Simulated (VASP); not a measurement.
# A VASP study of CoO (r2SCAN): structure first, properties next, part 3 of 6

What structure and properties does r2SCAN give CoO, and how near are they to the measured ones? Left out of this account: 1 further run (core levels: core levels are not valid at this level). The start is a cell from a database of measured crystal structures.

VASP 6.6.1, plane waves and PAW; the level of theory is named at each step.

Still holding for the runs below: The cell holds one magnetic atom, so no antiferromagnetic order fits into it. Experiment finds antiferromagnetic order in this phase (below 291 K, arxiv:2004.06613), so this ferromagnetic run describes another state. Oxides and halides of Co are often magnetic insulators, and a metal at this level, without U or exact exchange, may be an artefact.

So far. Step 3 (Second relaxation): It ends with forces that vanish by symmetry and a pressure of 0.04 GPa. The volume moved by under 0.01 %: the run met its threshold at the first step. Step 4 (Single point with fields (r2SCAN)): In this run the pressure is 0.04 GPa, small enough to go on. The relaxed cell has a = 4.209 Å (conventional setting).

### 5. Bands along the symmetry lines (r2SCAN)

This step: r2SCAN, spin-polarised from a ferromagnetic start; plane waves and PAW (Co, O) (VASP 6.6.1).

Levels along the symmetry lines show where the bands peak and cross; KPOINTS_OPT computes them in the converged potential.

Input file INCAR:

```
SYSTEM = CoO
PREC = Accurate
ENCUT = 520
EDIFF = 1E-06
NELM = 100
ISMEAR = 0
SIGMA = 0.05
LREAL = .FALSE.
ALGO = Normal
METAGGA = R2SCAN
LASPH = .TRUE.
NBANDS = 20
ISPIN = 2
MAGMOM = 2.689 0.294
LMAXMIX = 4
LORBIT = 11
LWAVE = .FALSE.
LCHARG = .FALSE.
KPAR = 2
```

Input file POSCAR:

```
CoO
1.0
    0.0000000000      2.1044315480      2.1044315480
    2.1044315480      0.0000000000      2.1044315480
    2.1044315480      2.1044315480      0.0000000000
Co O
1 1
Direct
    0.0000000000      0.0000000000      0.0000000000
    0.5000000000      0.5000000000      0.5000000000
```

Input file KPOINTS:

```
Automatic mesh
0
Gamma
9 9 9
0 0 0
```

Input file KPOINTS_OPT:

```
Line mode
16
Line-mode
Reciprocal
  0.00000000   0.00000000   0.00000000 GAMMA
  0.50000000   0.00000000   0.50000000 X

  0.50000000   0.00000000   0.50000000 X
  0.50000000   0.25000000   0.75000000 W

  0.50000000   0.25000000   0.75000000 W
  0.37500000   0.37500000   0.75000000 K

  0.37500000   0.37500000   0.75000000 K
  0.00000000   0.00000000   0.00000000 GAMMA

  0.00000000   0.00000000   0.00000000 GAMMA
  0.50000000   0.50000000   0.50000000 L

  0.50000000   0.50000000   0.50000000 L
  0.62500000   0.25000000   0.62500000 U

  0.62500000   0.25000000   0.62500000 U
  0.50000000   0.25000000   0.75000000 W

  0.50000000   0.25000000   0.75000000 W
  0.50000000   0.50000000   0.50000000 L

  0.50000000   0.50000000   0.50000000 L
  0.37500000   0.37500000   0.75000000 K

  0.62500000   0.25000000   0.62500000 U
  0.50000000   0.00000000   0.50000000 X
```

Potentials, in the order of the species: Co and O (PBE family, release 64).

The run is started by

```sh
> mpirun -np 2 vasp_std
```

What it wrote:

```text
[... set-up lines as in an earlier step ...]
 entering main loop
       N       E                     dE             d eps       ncg     rms          rms(c)
DAV:   1     0.725747240034E+02    0.72575E+02   -0.65641E+03  2912   0.887E+02
DAV:   2    -0.215021723873E+02   -0.94077E+02   -0.80711E+02  2884   0.220E+02
DAV:   3    -0.270314263159E+02   -0.55293E+01   -0.54071E+01  3272   0.548E+01
DAV:   4    -0.270858490038E+02   -0.54423E-01   -0.54377E-01  3384   0.520E+00
DAV:   5    -0.270867902123E+02   -0.94121E-03   -0.94084E-03  3600   0.669E-01    0.167E+01
DAV:   6    -0.219010295448E+02    0.51858E+01   -0.16898E+01  3836   0.662E+01    0.207E+01
DAV:   7    -0.210518113704E+02    0.84922E+00   -0.52610E+00  3656   0.411E+01    0.961E+00
DAV:   8    -0.210661404220E+02   -0.14329E-01   -0.22826E-01  3732   0.507E+00    0.460E+00
DAV:   9    -0.210736766537E+02   -0.75362E-02   -0.13312E-01  4180   0.491E+00    0.114E+00
DAV:  10    -0.210680041312E+02    0.56725E-02   -0.18335E-02  3764   0.166E+00    0.648E-01
DAV:  11    -0.210663213407E+02    0.16828E-02   -0.11342E-02  3632   0.102E+00    0.259E-01
DAV:  12    -0.210656621999E+02    0.65914E-03   -0.93433E-04  3740   0.307E-01    0.497E-02
DAV:  13    -0.210656502443E+02    0.11956E-04   -0.14089E-04  3236   0.897E-02    0.236E-02
DAV:  14    -0.210656723222E+02   -0.22078E-04   -0.17953E-05  3156   0.390E-02    0.154E-02
DAV:  15    -0.210656687820E+02    0.35402E-05   -0.15969E-06  3076   0.124E-02    0.616E-03
DAV:  16    -0.210656696368E+02   -0.85479E-06   -0.11851E-06  2164   0.124E-02
   1 F= -.21065670E+02 E0= -.21063486E+02  d E =-.436734E-02  mag=     3.0001
 Start KPOINTS_OPT (optional k-point list driver)
k-point batch [1-35\160]
       N       E                     dE             ncg
DAV:   1     0.451326719613E+04   -0.14718E+05     2900
DAV:   2     0.142269569977E+04   -0.30906E+04     2884
DAV:   3     0.124989118525E+04   -0.17280E+03     3412
DAV:   4     0.124838379337E+04   -0.15074E+01     3384
DAV:   5     0.124836484729E+04   -0.18946E-01     3644
DAV:   6     0.124836426658E+04   -0.58071E-03     3608
DAV:   7     0.124836425233E+04   -0.14253E-04     3544
DAV:   8     0.124836425191E+04   -0.41380E-06     2648
[...]
k-point batch [141-160\160]
       N       E                     dE             ncg
DAV:   1     0.119024800621E+05   -0.11694E+05     1656
DAV:   2     0.101247140278E+05   -0.17778E+04     1624
DAV:   3     0.100256401036E+05   -0.99074E+02     2044
DAV:   4     0.100247967474E+05   -0.84336E+00     1868
DAV:   5     0.100247866305E+05   -0.10117E-01     2096
DAV:   6     0.100247862814E+05   -0.34914E-03     2016
DAV:   7     0.100247862709E+05   -0.10491E-04     2160
DAV:   8     0.100247862706E+05   -0.31815E-06     1476
```

Wall time 2.4 min (2 MPI ranks of AMD EPYC 9R14 (Zen 4), shared host); peak memory 0.3 GiB; 4.8 min of CPU time.

OUTCAR, selected parts (step 5):

```text
   k-points           NKPTS =     35   k-points in BZ     NKDIM =     35   number of bands    NBANDS=     20

   NELECT =      15.0000    total number of electrons

 E-fermi :   8.3047

 spin component 1
 k-point     1 :       0.0000    0.0000    0.0000
  band No.  band energies     occupation
    ...
      5       4.6061      1.00000
      6       4.6061      1.00000
      7       4.8520      1.00000
      8       4.8520      1.00000
      9       4.8521      1.00000
     10       9.8795      0.00000
     11      25.9653      0.00000
     12      27.2290      0.00000
     13      27.2290      0.00000
     14      27.2291      0.00000
    ...

 k-point     2 :       0.1111    0.0000    0.0000
  band No.  band energies     occupation
    ...
      5       4.6478      1.00000
      6       4.6478      1.00000
      7       5.1276      1.00000
      8       5.7149      1.00000
      9       5.7150      1.00000
     10      10.6968      0.00000
     11      23.7566      0.00000
     12      26.8472      0.00000
     13      26.8473      0.00000
     14      28.3853      0.00000
    ...

  Total        0.0037038      0.0037038      0.0037038      0.0000000      0.0000000     -0.0000000
  in kB        0.3183644      0.3183644      0.3183644      0.0000000      0.0000000     -0.0000000
  external PRESSURE =       0.3183644 kB  Pullay stress =       0.0000000 kB

 POSITION                                       TOTAL-FORCE (eV/Angst)
 -----------------------------------------------------------------------------------
      0.00000      0.00000      0.00000         0.000000     -0.000000      0.000000
      2.10443      2.10443      2.10443         0.000000      0.000000      0.000000
 -----------------------------------------------------------------------------------
    total drift:                                0.000000     -0.000000     -0.000000

  FREE ENERGIE OF THE ION-ELECTRON SYSTEM (eV)
  ---------------------------------------------------
  free  energy   TOTEN  =       -21.0656696368 eV

  energy  without entropy=      -21.0613022979  energy(sigma->0) =      -21.06348597

[... 9 parts as in an earlier step ...]

[... 13 further parts left out ...]
```

This step gave:

```
bands    : 20
pressure : 0.03184 GPa
```

Spin up. Electronic bands along the path, in eV, zero at the Fermi level; v1 is the highest filled band, c1 the lowest empty one:

```csv
point,v4,v3,v2,v1,c1
Γ,-3.70,-3.45,-3.45,-3.45,1.57
0.53 of the way,-3.89,-2.41,-2.41,-2.29,5.75
X,-3.73,-3.16,-2.69,-2.69,6.59
0.47 of the way,-3.33,-2.69,-2.68,-2.49,7.42
W,-2.84,-2.84,-2.69,-1.88,8.95
0.47 of the way,-2.81,-2.80,-2.59,-1.85,8.63
K,-2.82,-2.65,-2.51,-1.81,8.23
0.47 of the way,-3.31,-2.43,-2.35,-0.53,5.82
Γ,-3.70,-3.45,-3.45,-3.45,1.57
0.47 of the way,-3.42,-2.90,-1.49,-1.49,4.10
L,-3.00,-2.33,-0.26,-0.26,5.65
0.47 of the way,-2.96,-2.42,-1.32,-0.69,7.24
U,-2.82,-2.65,-2.51,-1.81,8.23
0.47 of the way,-2.81,-2.78,-2.57,-1.84,8.56
W,-2.84,-2.84,-2.69,-1.88,8.95
0.47 of the way,-2.96,-2.48,-1.79,-1.02,8.16
L,-3.00,-2.33,-0.26,-0.26,5.65
0.53 of the way,-2.95,-2.45,-1.54,-0.81,7.61
K,-2.82,-2.65,-2.51,-1.81,8.23
jump to U,-2.82,-2.65,-2.51,-1.81,8.23
0.47 of the way,-2.93,-2.87,-2.73,-2.64,7.13
X,-3.73,-3.16,-2.69,-2.69,6.59
```

Of the projections kept (Co, O), the largest for each band there; the rest of the weight can lie on other orbitals:

```csv
point,v4,v3,v2,v1,c1
Γ,Co 1.00,O 0.95,O 0.95,O 0.95,Co 0.64
X,Co 1.00,Co 0.95,Co 1.00,Co 1.00,Co 0.95
W,Co 0.87,Co 0.87,Co 1.00,Co 0.76,Co 0.76
K,Co 1.00,Co 0.84,Co 0.93,Co 0.66,Co 0.87
Γ,Co 1.00,O 0.95,O 0.95,O 0.95,Co 0.64
L,Co 1.00,Co 0.88,Co 0.54,Co 0.54,Co 0.78
```

The electronic bands as a text plot (rows in eV, shown from -8.3 to 7.6 only):

```
    7.2 |          +        +               +                  +
    6.6 |      ++++                                   +   +     +
    5.9 |    ++              +           +++           +++
    5.3 |                              ++
    4.6 |   +                 +       +
    3.9 |                      +     +
    3.3 |  +
    2.6 | +                     +   +
    2.0 |+                       + +
    1.3 |                         +
    0.6 |
    0.0 |                                **             *
   -0.7 |                  ***         **  **        *** ***
   -1.3 |                **   **      *     ***     ***    ***
   -2.0 |   **      *****  **   *    *       * ******       * *
   -2.7 | ***********************   *****************************
   -3.3 |*       ********************************************* **
   -4.0 |***********            ****                          ***
   -4.6 |* *******             *** *                            *
   -5.3 | *       **          * *   **                         *
   -6.0 |  *       **  ***  ****     **       ***            ***
   -6.6 |   *       ***********       *************************
   -7.3 |    ********   ***  *                **   **       *****
   -7.9 |                  **          *    **       *     *
         Γ       X    W  K        Γ      L     U  W     L   K|U X
```

Spin down. Electronic bands along the path, in eV, zero at the Fermi level; # counts the bands kept:

```csv
point,#2,#3,#4,#5,#6,#7,#8,#9
Γ,-2.72,-2.72,-1.19,-1.19,-1.19,0.96,0.97,2.38
0.53 of the way,-3.83,-3.83,-1.85,0.04,0.04,1.26,2.04,7.03
X,-4.09,-4.09,-2.35,0.10,0.10,1.51,2.05,7.69
0.47 of the way,-4.86,-4.67,-1.52,0.04,0.10,1.82,2.26,8.53
W,-5.97,-5.27,-0.41,-0.41,0.10,1.92,2.63,10.21
0.47 of the way,-5.90,-4.89,-0.78,-0.15,0.12,2.01,2.62,9.80
K,-5.98,-4.51,-1.05,-0.06,0.14,2.16,2.60,9.29
0.47 of the way,-4.68,-4.43,-0.69,-0.16,-0.05,1.65,3.48,6.73
Γ,-2.72,-2.72,-1.19,-1.19,-1.19,0.96,0.97,2.38
0.47 of the way,-3.92,-3.92,-0.67,-0.67,-0.57,2.35,2.35,4.93
L,-4.84,-4.84,-0.12,-0.12,0.20,3.74,3.74,6.11
0.47 of the way,-5.28,-4.75,-0.33,-0.13,0.14,2.83,3.42,7.92
U,-5.98,-4.51,-1.05,-0.06,0.14,2.16,2.60,9.29
0.47 of the way,-5.92,-4.82,-0.84,-0.12,0.12,2.04,2.62,9.70
W,-5.97,-5.27,-0.41,-0.41,0.10,1.92,2.63,10.21
0.47 of the way,-5.48,-4.80,-0.32,-0.27,0.13,2.51,3.19,8.89
L,-4.84,-4.84,-0.12,-0.12,0.20,3.74,3.74,6.11
0.53 of the way,-5.40,-4.73,-0.39,-0.13,0.13,2.68,3.33,8.31
K,-5.98,-4.51,-1.05,-0.06,0.14,2.16,2.60,9.29
jump to U,-5.98,-4.51,-1.05,-0.06,0.14,2.16,2.60,9.29
0.47 of the way,-4.90,-4.25,-1.78,0.06,0.12,1.87,2.12,8.22
X,-4.09,-4.09,-2.35,0.10,0.10,1.51,2.05,7.69
```

Of the projections kept (Co, O), the largest for each band there; the rest of the weight can lie on other orbitals:

```csv
point,#2,#3,#4,#5,#6,#7,#8,#9
Γ,O 0.95,O 0.95,Co 1.00,Co 1.00,Co 1.00,Co 1.00,Co 1.00,Co 0.61
X,O 0.86,O 0.86,Co 1.00,Co 1.00,Co 1.00,Co 1.00,Co 0.95,Co 0.95
W,O 0.68,O 0.69,Co 0.91,Co 0.91,Co 1.00,Co 0.96,Co 0.93,Co 0.74
K,O 0.64,O 0.74,Co 0.91,Co 1.00,Co 0.95,Co 0.95,Co 0.90,Co 0.88
Γ,O 0.95,O 0.95,Co 1.00,Co 1.00,Co 1.00,Co 1.00,Co 1.00,Co 0.61
L,O 0.62,O 0.62,Co 0.97,Co 0.97,Co 0.90,Co 0.77,Co 0.77,Co 0.75
```

The electronic bands as a text plot (rows in eV, shown from -8.0 to 2.4 only):

```
    2.2 |    *******   *****      *  *        **** **       *****
    1.7 |  **     *****     **  *   *             *            **
    1.3 | * ******            ***  *
    0.9 |***                     **
    0.4 |
    0.0 |   ******************         **************************
   -0.4 |  *         **   *** **      ***   **   ******   ***
   -0.9 | *         *  ***   ****  ***        ***            *
   -1.3 |***                    ****                          *
   -1.7 |   **     *                                           *
   -2.2 |     *****                                             *
   -2.6 |*                       **
   -3.0 |**                     ** *
   -3.5 |  **                       *
   -3.9 | *  *****            ***   **                          *
   -4.3 |  *      *          *        **       *              ***
   -4.8 |          *   *******          ******* *   ********** *
   -5.2 |           ***     *  *     *     **    *** **   **
   -5.6 |   *        *     *  *              *      *       * *
   -6.1 |    *       ******           *       ******         *
   -6.5 |     *    **  ****  *                ***  *         **
   -6.9 |      ****        **          *     *      *       *  **
   -7.4 |                                   *        *     *
   -7.8 |                               *  *          ** **
         Γ       X    W  K        Γ      L     U  W     L   K|U X
```

There is no gap at this level.

Spin up: On this path the gap is indirect, 1.84 eV, with the valence top at L and the conduction bottom at Γ. The least direct gap is 4.80 eV. Spin down: of the bands kept, 2 cross the Fermi level on this path.

### 6. Total and projected DOS (r2SCAN)

A density of states needs more k-points than a total energy; ISMEAR = -5 takes tetrahedra, and LORBIT projects the states on the PAW spheres. The mesh is finer than in the run before.

INCAR, as its differences from that of step 5:

```diff
@@ -5,3 +5,3 @@
 NELM = 100
-ISMEAR = 0
+ISMEAR = -5
 SIGMA = 0.05
@@ -19 +19,2 @@
 KPAR = 2
+NEDOS = 2001
```

POSCAR is that of step 5.

Input file KPOINTS:

```
Automatic mesh
0
Gamma
13 13 13
0 0 0
```

The run is started by

```sh
> mpirun -np 2 vasp_std
```

What it wrote:

```text
[... set-up lines as in an earlier step ...]
 entering main loop
       N       E                     dE             d eps       ncg     rms          rms(c)
DAV:   1     0.732232847787E+02    0.73223E+02   -0.65986E+03  7064   0.892E+02
DAV:   2    -0.216984972281E+02   -0.94922E+02   -0.81373E+02  6960   0.221E+02
DAV:   3    -0.270319959888E+02   -0.53335E+01   -0.52195E+01  8028   0.541E+01
DAV:   4    -0.270815429771E+02   -0.49547E-01   -0.49466E-01  7932   0.497E+00
DAV:   5    -0.270825263604E+02   -0.98338E-03   -0.98468E-03  8800   0.682E-01    0.168E+01
DAV:   6    -0.219298620592E+02    0.51527E+01   -0.17512E+01  9108   0.666E+01    0.209E+01
DAV:   7    -0.210546949179E+02    0.87517E+00   -0.50583E+00  8724   0.412E+01    0.949E+00
DAV:   8    -0.210628597463E+02   -0.81648E-02   -0.22675E-01  8880   0.488E+00    0.453E+00
DAV:   9    -0.210714890830E+02   -0.86293E-02   -0.12224E-01 10148   0.463E+00    0.105E+00
DAV:  10    -0.210654159140E+02    0.60732E-02   -0.17186E-02  8996   0.162E+00    0.612E-01
DAV:  11    -0.210639312391E+02    0.14847E-02   -0.93770E-03  8680   0.881E-01    0.222E-01
DAV:  12    -0.210635256333E+02    0.40561E-03   -0.68020E-04  8744   0.252E-01    0.454E-02
DAV:  13    -0.210635120511E+02    0.13582E-04   -0.10793E-04  7828   0.798E-02    0.222E-02
DAV:  14    -0.210635328457E+02   -0.20795E-04   -0.14956E-05  7504   0.354E-02    0.140E-02
DAV:  15    -0.210635295676E+02    0.32780E-05   -0.13081E-06  7024   0.109E-02    0.531E-03
DAV:  16    -0.210635297689E+02   -0.20125E-06   -0.84384E-07  4140   0.105E-02
   1 F= -.21063530E+02 E0= -.21063530E+02  d E =0.000000E+00  mag=     3.0001
 -----------------------------------------------------------------------------
|                                                                             |
|           W    W    AA    RRRRR   N    N  II  N    N   GGGG   !!!           |
|           W    W   A  A   R    R  NN   N  II  NN   N  G    G  !!!           |
|           W    W  A    A  R    R  N N  N  II  N N  N  G       !!!           |
|           W WW W  AAAAAA  RRRRR   N  N N  II  N  N N  G  GGG   !            |
|           WW  WW  A    A  R   R   N   NN  II  N   NN  G    G                |
|           W    W  A    A  R    R  N    N  II  N    N   GGGG   !!!           |
|                                                                             |
|     Tetrahedron method does not include variations of the Fermi             |
|     occupations, so forces and stress will be inaccurate. We suggest        |
|     using a different smearing scheme ISMEAR = 1 or 2 for metals in         |
|     relaxations.                                                            |
|                                                                             |
 -----------------------------------------------------------------------------
```

Wall time 2 min (2 MPI ranks); peak memory 0.32 GiB.

OUTCAR, selected parts (step 6):

```text
   k-points           NKPTS =     84   k-points in BZ     NKDIM =     84   number of bands    NBANDS=     20

   NELECT =      15.0000    total number of electrons

 E-fermi :   8.2962

 spin component 1
 k-point     1 :       0.0000    0.0000    0.0000
  band No.  band energies     occupation
    ...
      5       4.6047      1.00000
      6       4.6047      1.00000
      7       4.8521      1.00000
      8       4.8521      1.00000
      9       4.8521      1.00000
     10       9.8796      0.00000
     11      25.9653      0.00000
     12      27.2289      0.00000
     13      27.2289      0.00000
     14      27.2289      0.00000
    ...

 k-point     2 :       0.0769    0.0000    0.0000
  band No.  band energies     occupation
    ...
      5       4.6072      1.00000
      6       4.6072      1.00000
      7       5.0498      1.00000
      8       5.3919      1.00000
      9       5.3919      1.00000
     10      10.3029      0.00000
     11      24.5983      0.00000
     12      27.0722      0.00000
     13      27.0722      0.00000
     14      28.0723      0.00000
    ...

  Total       -0.0029620     -0.0029620     -0.0029620      0.0000000      0.0000000      0.0000000
  in kB       -0.2546022     -0.2546022     -0.2546022      0.0000000      0.0000000      0.0000000
  external PRESSURE =      -0.2546022 kB  Pullay stress =       0.0000000 kB

 POSITION                                       TOTAL-FORCE (eV/Angst)
 -----------------------------------------------------------------------------------
      0.00000      0.00000      0.00000         0.000000     -0.000000      0.000000
      2.10443      2.10443      2.10443        -0.000000      0.000000     -0.000000
 -----------------------------------------------------------------------------------
    total drift:                                0.000000     -0.000000     -0.000000

  FREE ENERGIE OF THE ION-ELECTRON SYSTEM (eV)
  ---------------------------------------------------
  free  energy   TOTEN  =       -21.0635297689 eV

  energy  without entropy=      -21.0635297689  energy(sigma->0) =      -21.06352977

 magnetization (x)
# of ion       s       p       d       tot
------------------------------------------
    1        0.024   0.020   2.645   2.690
    2        0.030   0.264   0.000   0.294
--------------------------------------------------
tot          0.054   0.284   2.645   2.983

[... 7 parts as in an earlier step ...]

[... 14 further parts left out ...]
```

Flat bands give spikes narrower than the energy grid here, so the curve is not tabled. With tetrahedra the forces and stress of a metal are not exact derivatives of the energy.

This step gave:

| Item | Value |
| --- | --- |
| irreducible k points | 84 |
| free energy (TOTEN) | -21.06 eV |
| Fermi energy | 8.296 eV |
| pressure | -0.02546 GPa |
| DOS at the Fermi level | 3.267 states/eV/cell |

The finer mesh and the other smearing move the Fermi level by -0.01 eV from the 9×9×9 run, a small shift, which tests the Fermi level alone.

(Part 3 of 6 ends here.)

[Lines on the potential files, build, host, timing and source positions are cut from VASP's logs without a mark.]

[Logs are printed without paths, hosts, clocks, repeated set-up lines and the standing remarks that a program may print on its own settings, such as how far it seeks lower states.]

[Hosts, paths, dates, database ids (printed as entryN), source tags and the programs' standing remarks are cut or masked in the printed files.]

[A measured line is paired with the nearest computed mode of its activity, which favours agreement.]

[In band tables of VASP the shares of atoms and orbitals are scaled to a sum of 1 inside the atoms' spheres.]
